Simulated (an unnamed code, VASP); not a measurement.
# C (Graphite) in two plane-wave programs

Wanted: the spread between two codes on one cell, functional and k mesh. The two relaxations start from unlike cells of this crystal (the structure described is the unnamed code's start), so only their ends are compared.

Calculated with the unnamed code; plane waves, with VASP 6.6.1 beside it; PBEsol.

### Step 1. The starting structure

The structure is hexagonal, space group P6_3/mmc (No. 194). The conventional cell has a = 2.462 Å, b = 2.462 Å, c = 7.263 Å, α = 90.00°, β = 90.00°, γ = 120.00°. C has 3 C at 1.42 Å nearest. Nearest to C lie 3 C at 1.42 Å.

Structure file:

```cif
data_structure
_symmetry_space_group_name_H-M 'P6_3/mmc'
_symmetry_Int_Tables_number 194
_cell_length_a 2.4620
_cell_length_b 2.4620
_cell_length_c 7.2629
_cell_angle_alpha 90.000
_cell_angle_beta 90.000
_cell_angle_gamma 120.000
_cell_volume 38.13
loop_
_atom_site_label
_atom_site_type_symbol
_atom_site_symmetry_multiplicity
_atom_site_Wyckoff_symbol
_atom_site_fract_x
_atom_site_fract_y
_atom_site_fract_z
_atom_site_occupancy
C1 C 2 b 0.00000 0.00000 0.75000 1
C2 C 2 d 0.33333 0.66667 0.75000 1
```

### Step 2. The unnamed code: relaxation of cell and atoms, PBEsol

Unnamed-code runs on norm-conserving files, of PseudoDojo where its log says so.

The relaxed volume is the usual yardstick between codes: in a stiff, nearly cubic crystal its relative difference is about their pressure difference at one cell divided by the bulk modulus.

Input file input.yaml:

```yaml
crystal:
  lattice:
    - [2.4619800952, 0.0, 0.0]
    - [-1.2309900476, 2.132137306, 0.0]
    - [0.0, 0.0, 7.2629333257]
  atoms:
    - { symbol: C, position: [0.0, 0.0, 0.75] }
    - { symbol: C, position: [0.0, 0.0, 0.25] }
    - { symbol: C, position: [0.3333333333, 0.6666666667, 0.75] }
    - { symbol: C, position: [0.6666666667, 0.3333333333, 0.25] }
kpoints:
  mp_grid: { grid: [24, 24, 8] }
hamiltonian:
  xc: pbesol
  pseudopotentials: { kind: nc, accuracy: standard }
scf:
  occupations: { method: gaussian, width: 0.1 }
output:
  forces: true
  stress: true
  eigenvalues: true
relax:
  adjacent_minimum: "off"
  f_tol: 0.005
  max_steps: 80
  cell: { stress_tol: 0.05 }
```

Run with:

```sh
$ dft run input.yaml --threads 8 --pin off --max-ram 14336MiB --backend cpu --events-out ev --progress --plain --runs-dir out
```

Numbers of over 12 decimals in the logs are rounded to 6 here.

Output:

```text
Engine: dft, aarch64-unknown-linux-gnu
Pseudopotentials: kind: nc
Pseudopotential: C, nc, valence charge 4, recommended cutoff 1115.666836 eV (normal), C.nc.paw (PseudoDojo's, or run here from an input of PseudoDojo's; its table is named by hamiltonian.pseudopotentials.accuracy)
Functional definition: PBEsol
  exchange = pbesol_x
  correlation = pbesol_c
Crystal: 4 atoms, lattice volume = 38.125 Å³
Basis set: ecut = 1115.666836 eV, 3255 PW (Γ), exchange–correlation on 54×54×160 points (8 copies of the dense FFT grid, shifted against one another)
Bands: 12, of which v1, the nominal top of the filled ones, is band 8 counted from 1 (7 counted from 0)
Symmetry: 24 space group operations
Space group: P63/mmc (ITA 194), of the structure as read, at distance tolerance 3.4e-5 Å
k-points: 305 of 4608
Non-local potential: C, projectors of the file, l = 0: 2, l = 1: 2
Initial density: superposition of atomic densities (chi_scale 0.1, normalization cell)
Initial wavefunctions: pseudopotential atomic-orbital guess
Functional: x = pbesol(κ = 0.804, μ = 0.123457), c = pbesol(β = 0.046)
SCF iter   1: F=—  HF=-656.053270 eV  |F-HF|=—  |Δ(HF+E_count)|=         —  Δρ=1.27e-1  dr2=5.33e0  ethr=3.10e-3  ⟨swp⟩=6.2  Hψ=26151  notcnv=0
preconditioner: auto → none  [metal: Δε(μ)=0.000 eV  Ē_g=16.388 eV  σ=0.100 eV  W_gap=0.00  n_scr=4 (ndim 8)  ℏωp=24.1 eV  f_vac=0.000  D(μ)=0.09/eV (n_scr^D=0)  sad-step TF]
SCF iter   2: F=—  HF=-654.527526 eV  |F-HF|=—  |Δ(HF+E_count)|=    1.53e0  Δρ=7.13e-2  dr2=2.05e0  ethr=3.10e-3  ⟨swp⟩=3.5  Hψ=10604  notcnv=0
SCF iter   3: F=—  HF=-653.606727 eV  |F-HF|=—  |Δ(HF+E_count)|=   9.21e-1  Δρ=7.54e-3  dr2=9.84e-3  ethr=3.10e-3  ⟨swp⟩=4.1  Hψ=11472  notcnv=0
SCF iter   4: F=—  HF=-653.609740 eV  |F-HF|=—  |Δ(HF+E_count)|=   3.01e-3  Δρ=1.09e-3  dr2=3.26e-4  ethr=6.15e-5  ⟨swp⟩=2.5  Hψ=8525  notcnv=0
SCF iter   5: F=—  HF=-653.610066 eV  |F-HF|=—  |Δ(HF+E_count)|=   3.26e-4  Δρ=1.01e-3  dr2=3.31e-4  ethr=2.04e-6  ⟨swp⟩=2.2  Hψ=6576  notcnv=0
SCF iter   6: F=—  HF=-653.609978 eV  |F-HF|=—  |Δ(HF+E_count)|=   8.86e-5  Δρ=6.80e-5  dr2=1.03e-6  ethr=2.04e-6  ⟨swp⟩=2.9  Hψ=6553  notcnv=0
SCF iter   7: F=—  HF=-653.609978 eV  |F-HF|=—  |Δ(HF+E_count)|=   7.48e-7  Δρ=1.90e-5  dr2=1.03e-7  ethr=6.25e-10  ⟨swp⟩=10.3  Hψ=27284  notcnv=0
SCF iter   8: F=-653.609978 eV  HF=-653.609978 eV  |F-HF|=3.57e-9  |Δ(HF+E_count)|=   3.70e-8  Δρ=4.34e-6  dr2=5.35e-9  ethr=6.25e-10  ⟨swp⟩=5.2  Hψ=14211  notcnv=0
SCF 1 converged in 8 iterations: F = -653.609978 eV  dr2 = 5.35e-9
relax step   1: F+E_penalty+E_count = -653.60997842 eV  Δ(F+E_penalty+E_count) = +0.000e0 eV  max|allowed force component| = 3.608e-16 eV/Å  Δτ_max = 0.0000 Å  P = +0.002 GPa  Ω = 38.125 Å³  (8 SCF iters, dr2 threshold 1.00e-7 eV, accepted)
Initial density: handed on by an earlier stage of this run
Initial wavefunctions: pseudopotential atomic-orbital guess (no wavefunctions were taken with the density)
iter 1 solved again at ethr=9.00e-8 eV; its pass at ethr=3.10e-3 eV (dr2=1.44e-5 eV) is discarded
SCF iter   1: F=—  HF=-653.609978 eV  |F-HF|=—  |Δ(HF+E_count)|=         —  Δρ=4.76e-6  dr2=6.42e-9  ethr=9.00e-8  ⟨swp⟩=4.3  Hψ=39468  notcnv=0
preconditioner: auto → none  [metal: Δε(μ)=0.003 eV  Ē_g=15.573 eV  σ=0.100 eV  W_gap=0.02  n_scr=4 (ndim 8)  ℏωp=24.1 eV  f_vac=0.074  D(μ)=0.09/eV (n_scr^D=0)]
SCF iter   2: F=—  HF=-653.609978 eV  |F-HF|=—  |Δ(HF+E_count)|=   4.09e-8  Δρ=1.64e-6  dr2=5.49e-10  ethr=4.01e-11  ⟨swp⟩=3.6  Hψ=8508  notcnv=0
SCF iter   3: F=—  HF=-653.609978 eV  |F-HF|=—  |Δ(HF+E_count)|=  1.09e-10  Δρ=6.08e-7  dr2=6.23e-11  ethr=3.43e-12  ⟨swp⟩=2.5  Hψ=6377  notcnv=0
SCF iter   4: F=-653.609978 eV  HF=-653.609978 eV  |F-HF|=1.25e-12  |Δ(HF+E_count)|=  2.05e-12  Δρ=2.86e-7  dr2=1.06e-11  ethr=1.00e-12  ⟨swp⟩=6.5  Hψ=17284  notcnv=0
SCF 2 converged in 4 iterations: F = -653.609978 eV  dr2 = 1.06e-11
relax step   2: F+E_penalty+E_count = -653.60997842 eV  Δ(F+E_penalty+E_count) = -1.790e-9 eV  max|allowed force component| = 3.238e-16 eV/Å  Δτ_max = 0.0000 Å  P = +0.001 GPa  Ω = 38.125 Å³  stress off target by 1.22e-2 GPa  SCF on the basis re-selected at this cell (its energy is not comparable with the rows above)  (4 SCF iters)
basis re-selected at this cell: Δ(F+E_penalty+E_count) = -1.790e-9 eV, ΔP = -0.001 GPa vs the last step (what re-selecting the basis moved, of the pressure what is left beyond the Pulay correction that the steps carried, after the strain that the cell walked since its last selection, with what the two solves' SCF thresholds leave and, on support functions, any second-order correction that the steps lacked; it is no m [...]
SCF converged after 4 iterations
Free energy (F): -653.609978 eV
Harris-Foulkes:  -653.609978 eV  (|F-HF|=1.25e-12)
Internal energy: -653.609531 eV  (E = F + TS)
E sigma→0 (E₀):  -653.609755 eV
Entropy (-TS):   -0.000447 eV (-0.112 meV/atom)
Fermi energy:    6.122610 eV
--- Per-component energies (eV) ---
  E_band       = -48.279355
  E_kinetic    = 456.096573
  E_local      = -655.874847  (includes V_loc(G=0)·N_el)
  E_nonlocal   = -31.763967
  E_hartree    = 219.079539
  E_xc         = -231.538373
  E_vxc        = -254.896203  (∫ρ·V_xc dr)
  E_ewald      = -409.608455
  E_smearing   = -0.000447  (= −TS)
  E_closure    = -0.000000  (closes the sum)
  Σ components = -653.609978   (vs F -653.609978, Δ=0.00e0)
--- Forces (eV/Å), atoms counted from 1 ---
  atom   1  C      0.00000000    -0.00000000     0.00000000
  atom   2  C      0.00000000     0.00000000     0.00000000
  atom   3  C     -0.00000000     0.00000000     0.00000000
  atom   4  C     -0.00000000    -0.00000000     0.00000000
  max |Σ_I F_I| component: 1.85e-16 eV/Å
--- Stress (GPa, compression-positive) ---
       -0.004104      -0.000000       0.000000
        0.000000      -0.004104       0.000000
        0.000000       0.000000       0.012225
  P = ⅓ Tr σ = 0.0013 GPa (0.013 kbar)
--- Band table (eV; the first three rows and the last of 305) ---
  k-point 0: bands = [... 4 lower, 3.1408, 3.1408, 3.1487, 3.1487, 9.6582, 14.5315, 14.5315, 14.5574]
  k-point 1: bands = [... 4 lower, 3.1412, 3.1412, 3.1484, 3.1484, 9.8062, 14.4369, 14.5325, 14.5325]
  k-point 2: bands = [... 4 lower, 3.1421, 3.1421, 3.1476, 3.1476, 10.2341, 13.6522, 14.5352, 14.5352]
  k-point 304: bands = [... 4 lower, -4.5144, -4.5144, 6.1202, 6.1202, 6.1297, 6.1297, 16.2059, 16.2059]
--- Relaxed structure (1 steps of the walk, 1 accepted, 1 SCFs on fresh bases) ---
  F+E_penalty+E_count = -653.60997842 eV   max|allowed force component| = 3.238e-16 eV/Å   (the final SCF, on the basis selected at the relaxed cell)
  cell:  # Å, volume = 38.1252 Å³
    - [2.461980, 0.0, 0.0]
    - [-1.230990, 2.132137, 0.0]
    - [0.0, 0.0, 7.2629333257]
  atoms:
    - { symbol: C, position: [0.0, 0.0, 0.75] }
    - { symbol: C, position: [0.0, 0.0, 0.25] }
    - { symbol: C, position: [0.333333, 0.666667, 0.75] }
    - { symbol: C, position: [0.666667, 0.333333, 0.25] }
```

Wall time 7.4 s (8 threads of Arm Neoverse V2, shared host); peak memory 0.8 GiB.

In the SCF lines HF is the Harris–Foulkes energy and dr2 the Hartree energy of the density residual, in eV; the loop may stop once dr2 is under the threshold and the program's other checks hold. Hψ counts applications of the Hamiltonian.

### Step 3. VASP: relaxation of cell and atoms, PBEsol

Its own start cell and the same functional, mesh and smearing now go to VASP, with its own data sets.

Lines of VASP's logs that name or quote its potential files are left out.

Input file INCAR:

```
SYSTEM = C
PREC = Accurate
ENCUT = 600
EDIFF = 1E-07
NELM = 120
ISMEAR = 0
SIGMA = 0.1
LREAL = .FALSE.
ALGO = Normal
GGA = PS
NBANDS = 14
LORBIT = 11
LWAVE = .FALSE.
LCHARG = .FALSE.
ISIF = 3
IBRION = 2
NSW = 80
EDIFFG = -0.005
LASPH = .TRUE.
GGA_COMPAT = .FALSE.
NELMIN = 4
KPAR = 2
```

Input file POSCAR:

```
C
1.0
    2.4596506180      0.0000000000      0.0000000000
   -1.2298253090      2.1301196966      0.0000000000
    0.0000000000      0.0000000000      7.0309993097
C
4
Direct
    0.0000000000      0.0000000000      0.7500000344
    0.0000000000      0.0000000000      0.2499999656
    0.3333334115      0.6666668230      0.7500000344
    0.6666665885      0.3333331770      0.2499999656
```

Input file KPOINTS:

```
Automatic mesh
0
Gamma
24 24 8
0 0 0
```

Potentials, in the order of the species: C (PBE family, release 64).

Run with:

```sh
$ mpirun -np 2 vasp_std
```

Output:

```text
[banner, memory and clock lines left out]
running    2 mpi-ranks, on    1 nodes
 distrk:  each k-point on    1 cores,    2 groups
 distr:  one band on    1 cores,    1 groups

 POSCAR found type information on POSCAR C
 POSCAR found :  1 types and       4 ions
|                                                                             |
|               ----> ADVICE to this user running VASP <----                  |
|                                                                             |
|     You enforced a specific xc type in the INCAR file but a different       |
|     [... a line on the potential file left out ...]
|     I HOPE YOU KNOW WHAT YOU ARE DOING!                                     |
|                                                                             |

 LDA part: xc-table for (Slater+PW92), standard interpolation
 POSCAR, INCAR and KPOINTS ok, starting setup
 FFT: planning ... GRIDC
 FFT: planning ... GRID_SOFT
 FFT: planning ... GRID
 WAVECAR not read
 entering main loop
       N       E                     dE             d eps       ncg     rms          rms(c)
DAV:   1     0.466090506715E+02    0.46609E+02   -0.86866E+03  8540   0.117E+03
DAV:   2    -0.372338298480E+02   -0.83843E+02   -0.76141E+02 11782   0.218E+02
DAV:   3    -0.409553422631E+02   -0.37215E+01   -0.36932E+01 11048   0.446E+01
DAV:   4    -0.409953659643E+02   -0.40024E-01   -0.39999E-01 10686   0.543E+00
DAV:   5    -0.409961903207E+02   -0.82436E-03   -0.82412E-03 11062   0.750E-01    0.903E+00
DAV:   6    -0.391669135563E+02    0.18293E+01   -0.14305E+00  9752   0.795E+00    0.522E+00
DAV:   7    -0.385827849779E+02    0.58413E+00   -0.16844E+00  9686   0.875E+00    0.135E+00
DAV:   8    -0.385886432982E+02   -0.58583E-02   -0.66611E-02  9698   0.171E+00    0.254E-01
DAV:   9    -0.385876873333E+02    0.95596E-03   -0.20386E-03 11120   0.328E-01    0.929E-02
DAV:  10    -0.385878782907E+02   -0.19096E-03   -0.54132E-04  9518   0.157E-01    0.576E-02
DAV:  11    -0.385878796180E+02   -0.13272E-05   -0.23463E-05 10590   0.366E-02    0.459E-03
DAV:  12    -0.385878807282E+02   -0.11102E-05   -0.12442E-06 10322   0.801E-03    0.455E-03
DAV:  13    -0.385878807470E+02   -0.18815E-07   -0.33578E-07 10154   0.462E-03
   1 F= -.38587881E+02 E0= -.38587660E+02  d E =-.385879E+02
[...]
2 F= -.38587877E+02 E0= -.38587657E+02  d E =0.333722E-05
[...]
3 F= -.38587884E+02 E0= -.38587664E+02  d E =-.350347E-05
 curvature:  -0.21 expect dE=-0.160E-05 dE for cont linesearch -0.105E-08
 trial: gam= 0.40489 g(F)=  0.106E-40 g(S)=  0.750E-05 ort = 0.296E-06 (trialstep = 0.886E+00)
 search vector abs. value=  0.107E-04
 bond charge predicted
       N       E                     dE             d eps       ncg     rms          rms(c)
DAV:   1    -0.385879058786E+02   -0.21647E-04   -0.47657E-04  8690   0.163E-01    0.152E-02
DAV:   2    -0.385878953717E+02    0.10507E-04   -0.14485E-05  9248   0.269E-02    0.840E-03
DAV:   3    -0.385878908371E+02    0.45346E-05   -0.12483E-05  9146   0.235E-02    0.238E-03
DAV:   4    -0.385878908584E+02   -0.21389E-07   -0.44485E-07 10034   0.459E-03
   4 F= -.38587891E+02 E0= -.38587670E+02  d E =-.660797E-05
 trial-energy change:   -0.000007  1 .order   -0.000006   -0.000007   -0.000005
 step:   3.3189(harm=  3.3189)  dis= 0.00000  next Energy=   -38.587897 (dE=-0.126E-04)
 reached required accuracy - stopping structural energy minimisation
```

Parts of OUTCAR (step 3):

```text
ion  position               nearest neighbor table
   1  0.000  0.000  0.750-   3 1.42   3 1.42   3 1.42
   2  0.000  0.000  0.250-   4 1.42   4 1.42   4 1.42
   3  0.333  0.667  0.750-   1 1.42   1 1.42   1 1.42
   4  0.667  0.333  0.250-   2 1.42   2 1.42   2 1.42

  LATTYP: Found a hexagonal cell.
 ALAT       =     2.4596506180
 C/A-ratio  =     2.8585357848

 Subroutine GETGRP returns: Found 24 space group operations
 (whereof 12 operations were pure point group operations)

The static configuration has the point symmetry D_3d.
 The point group associated with its full space group is D_6h.

 Found    305 irreducible k-points:

   k-points           NKPTS =    305   k-points in BZ     NKDIM =    305   number of bands    NBANDS=     14

   dimension x,y,z NGX =    20 NGY =   20 NGZ =   56
   dimension x,y,z NGXF=    40 NGYF=   40 NGZF=  112

   ENCUT  =  600.0 eV  44.10 Ry    6.64 a.u.   4.91  4.91 14.04*2*pi/ulx,y,z

   NELECT =      16.0000    total number of electrons

 k-points in reciprocal lattice and weights: Automatic mesh
   0.00000000  0.00000000  0.00000000       0.000
   0.04166667 -0.00000000  0.00000000       0.001
   0.08333333 -0.00000000  0.00000000       0.001
   0.12500000 -0.00000000  0.00000000       0.001
   0.16666667  0.00000000  0.00000000       0.001
   0.20833333 -0.00000000  0.00000000       0.001
   0.25000000 -0.00000000  0.00000000       0.001
   0.29166667 -0.00000000  0.00000000       0.001
   0.33333333 -0.00000000  0.00000000       0.001
[...]
0.33333333  0.29166667  0.50000000       0.003
   0.33333333  0.33333333  0.50000000       0.000

 average (electrostatic) potential at core
       1 -51.2418       2 -51.2418       3 -51.2220       4 -51.2220

 E-fermi :   4.2293

 k-point     1 :       0.0000    0.0000    0.0000
  band No.  band energies     occupation
    ...
      4      -2.6223      2.00000
      5       1.2469      2.00000
      6       1.2470      2.00000
      7       1.2581      2.00000
      8       1.2581      2.00000
      9       7.9229      0.00000
     10      12.5698      0.00000
     11      12.5698      0.00000
     12      12.6045      0.00000
     13      12.6045      0.00000
    ...

 k-point     2 :       0.0417   -0.0000    0.0000
  band No.  band energies     occupation
    ...
      4      -2.5745      2.00000
      5       1.0759      2.00000
      6       1.0899      2.00000
      7       1.1552      2.00000
      8       1.1684      2.00000
      9       7.9741      0.00000
     10      12.5892      0.00000
     11      12.6301      0.00000
     12      12.7507      0.00000
     13      12.7853      0.00000
    ...

 k-point     3 :       0.0833   -0.0000    0.0000
  band No.  band energies     occupation
    ...
      4      -2.4311      2.00000
      5       0.5892      2.00000
      6       0.6104      2.00000
      7       0.8999      2.00000
      8       0.9172      2.00000
      9       8.1278      0.00000
     10      12.6204      0.00000
     11      12.6809      0.00000
     12      13.2732      0.00000
     13      13.3075      0.00000
    ...

  Total       -0.0102204     -0.0102204      0.0155165     -0.0000000      0.0000000      0.0000000
  in kB       -0.4442181     -0.4442180      0.6744109     -0.0000000      0.0000000      0.0000000
  external PRESSURE =      -0.0713417 kB  Pullay stress =       0.0000000 kB

  energy-cutoff  :      600.00
  volume of cell :       36.86
      direct lattice vectors                 reciprocal lattice vectors
     2.459936415 -0.000000000  0.000000000     0.406514572  0.234701322 -0.000000000
    -1.229968208  2.130367204 -0.000000000     0.000000000  0.469402645  0.000000000
     0.000000000 -0.000000000  7.033995202    -0.000000000  0.000000000  0.142166716

 POSITION                                       TOTAL-FORCE (eV/Angst)
 -----------------------------------------------------------------------------------
      2.45994     -0.00000      5.27550        -0.000000     -0.000000      0.000000
     -1.22997      2.13037      1.75850         0.000000      0.000000     -0.000000
      0.00000      1.42025      5.27550        -0.000000     -0.000000     -0.000000
      1.22997      0.71012      1.75850         0.000000      0.000000      0.000000
 -----------------------------------------------------------------------------------
    total drift:                                0.000000      0.000000      0.000569

  FREE ENERGIE OF THE ION-ELECTRON SYSTEM (eV)
  ---------------------------------------------------
  free  energy   TOTEN  =       -38.5878908584 eV

  energy  without entropy=      -38.5874501260  energy(sigma->0) =      -38.58767049

 reached required accuracy - stopping structural energy minimisation

 total charge
# of ion       s       p       d       tot
------------------------------------------
    1        0.859   1.788   0.000   2.647
    2        0.859   1.788   0.000   2.647
    3        0.858   1.791   0.000   2.649
    4        0.858   1.791   0.000   2.649
--------------------------------------------------
tot          3.434   7.158   0.000  10.592

[... 3 further parts left out ...]
```

CONTCAR:

```
C
   1.00000000000000
     2.4599364150540599   -0.0000000000000000    0.0000000000000000
    -1.2299682075270300    2.1303672040314114   -0.0000000000000000
     0.0000000000000000   -0.0000000000000000    7.0339952021031245
  C
     4
Direct
     1.0000000000000000    0.0000000000000000    0.7500000344000028
     0.0000000000000000    1.0000000000000000    0.2499999655999972
     0.3333334115000000    0.6666668229999999    0.7500000344000028
     0.6666665885000000    0.3333331770000001    0.2499999655999972
```

### Step 4. Side by side

Known differences besides the potentials themselves: the cutoff is 1115.67 eV in the unnamed code and 600 eV in VASP; the unnamed code adds a Pulay correction to the stress that steers its cell, VASP none. Total energies have different zeros and are not compared.

The two programs side by side:

```tsv
quantity	unnamed code	VASP	difference
volume (Å³)	38.13	36.86	+3.43 %
edge a after relaxation, in the typed setting (Å)	2.462	2.460	+0.09 %
edge c after relaxation, in the typed setting (Å)	7.263	7.034	+3.25 %
```

### Step 5. Summary of results

| Property | Result |
| --- | --- |
| difference in volume (relaxation of cell and atoms, PBEsol) | 3.4 % |

**Reading.** The difference in volume is 3.4 % (relaxation of cell and atoms, PBEsol), beyond the 1.2 % picked in this series as the mark of a large difference, as far as the stopping tolerances let one tell. What causes the difference of the relaxation of cell and atoms, PBEsol pair stays open here. How closely two codes agree says nothing of how well the functional describes the real material.

[Lines on the potential files, build, host, timing and source positions are cut from VASP's logs without a mark.]

[Logs are printed without paths, hosts, clocks, repeated set-up lines and the standing remarks that a program may print on its own settings, such as how far it seeks lower states.]

[Hosts, paths, dates, database ids (printed as entryN), source tags and the programs' standing remarks are cut or masked in the printed files.]

[VASP runs that did not converge can be left out without a line of their own.]
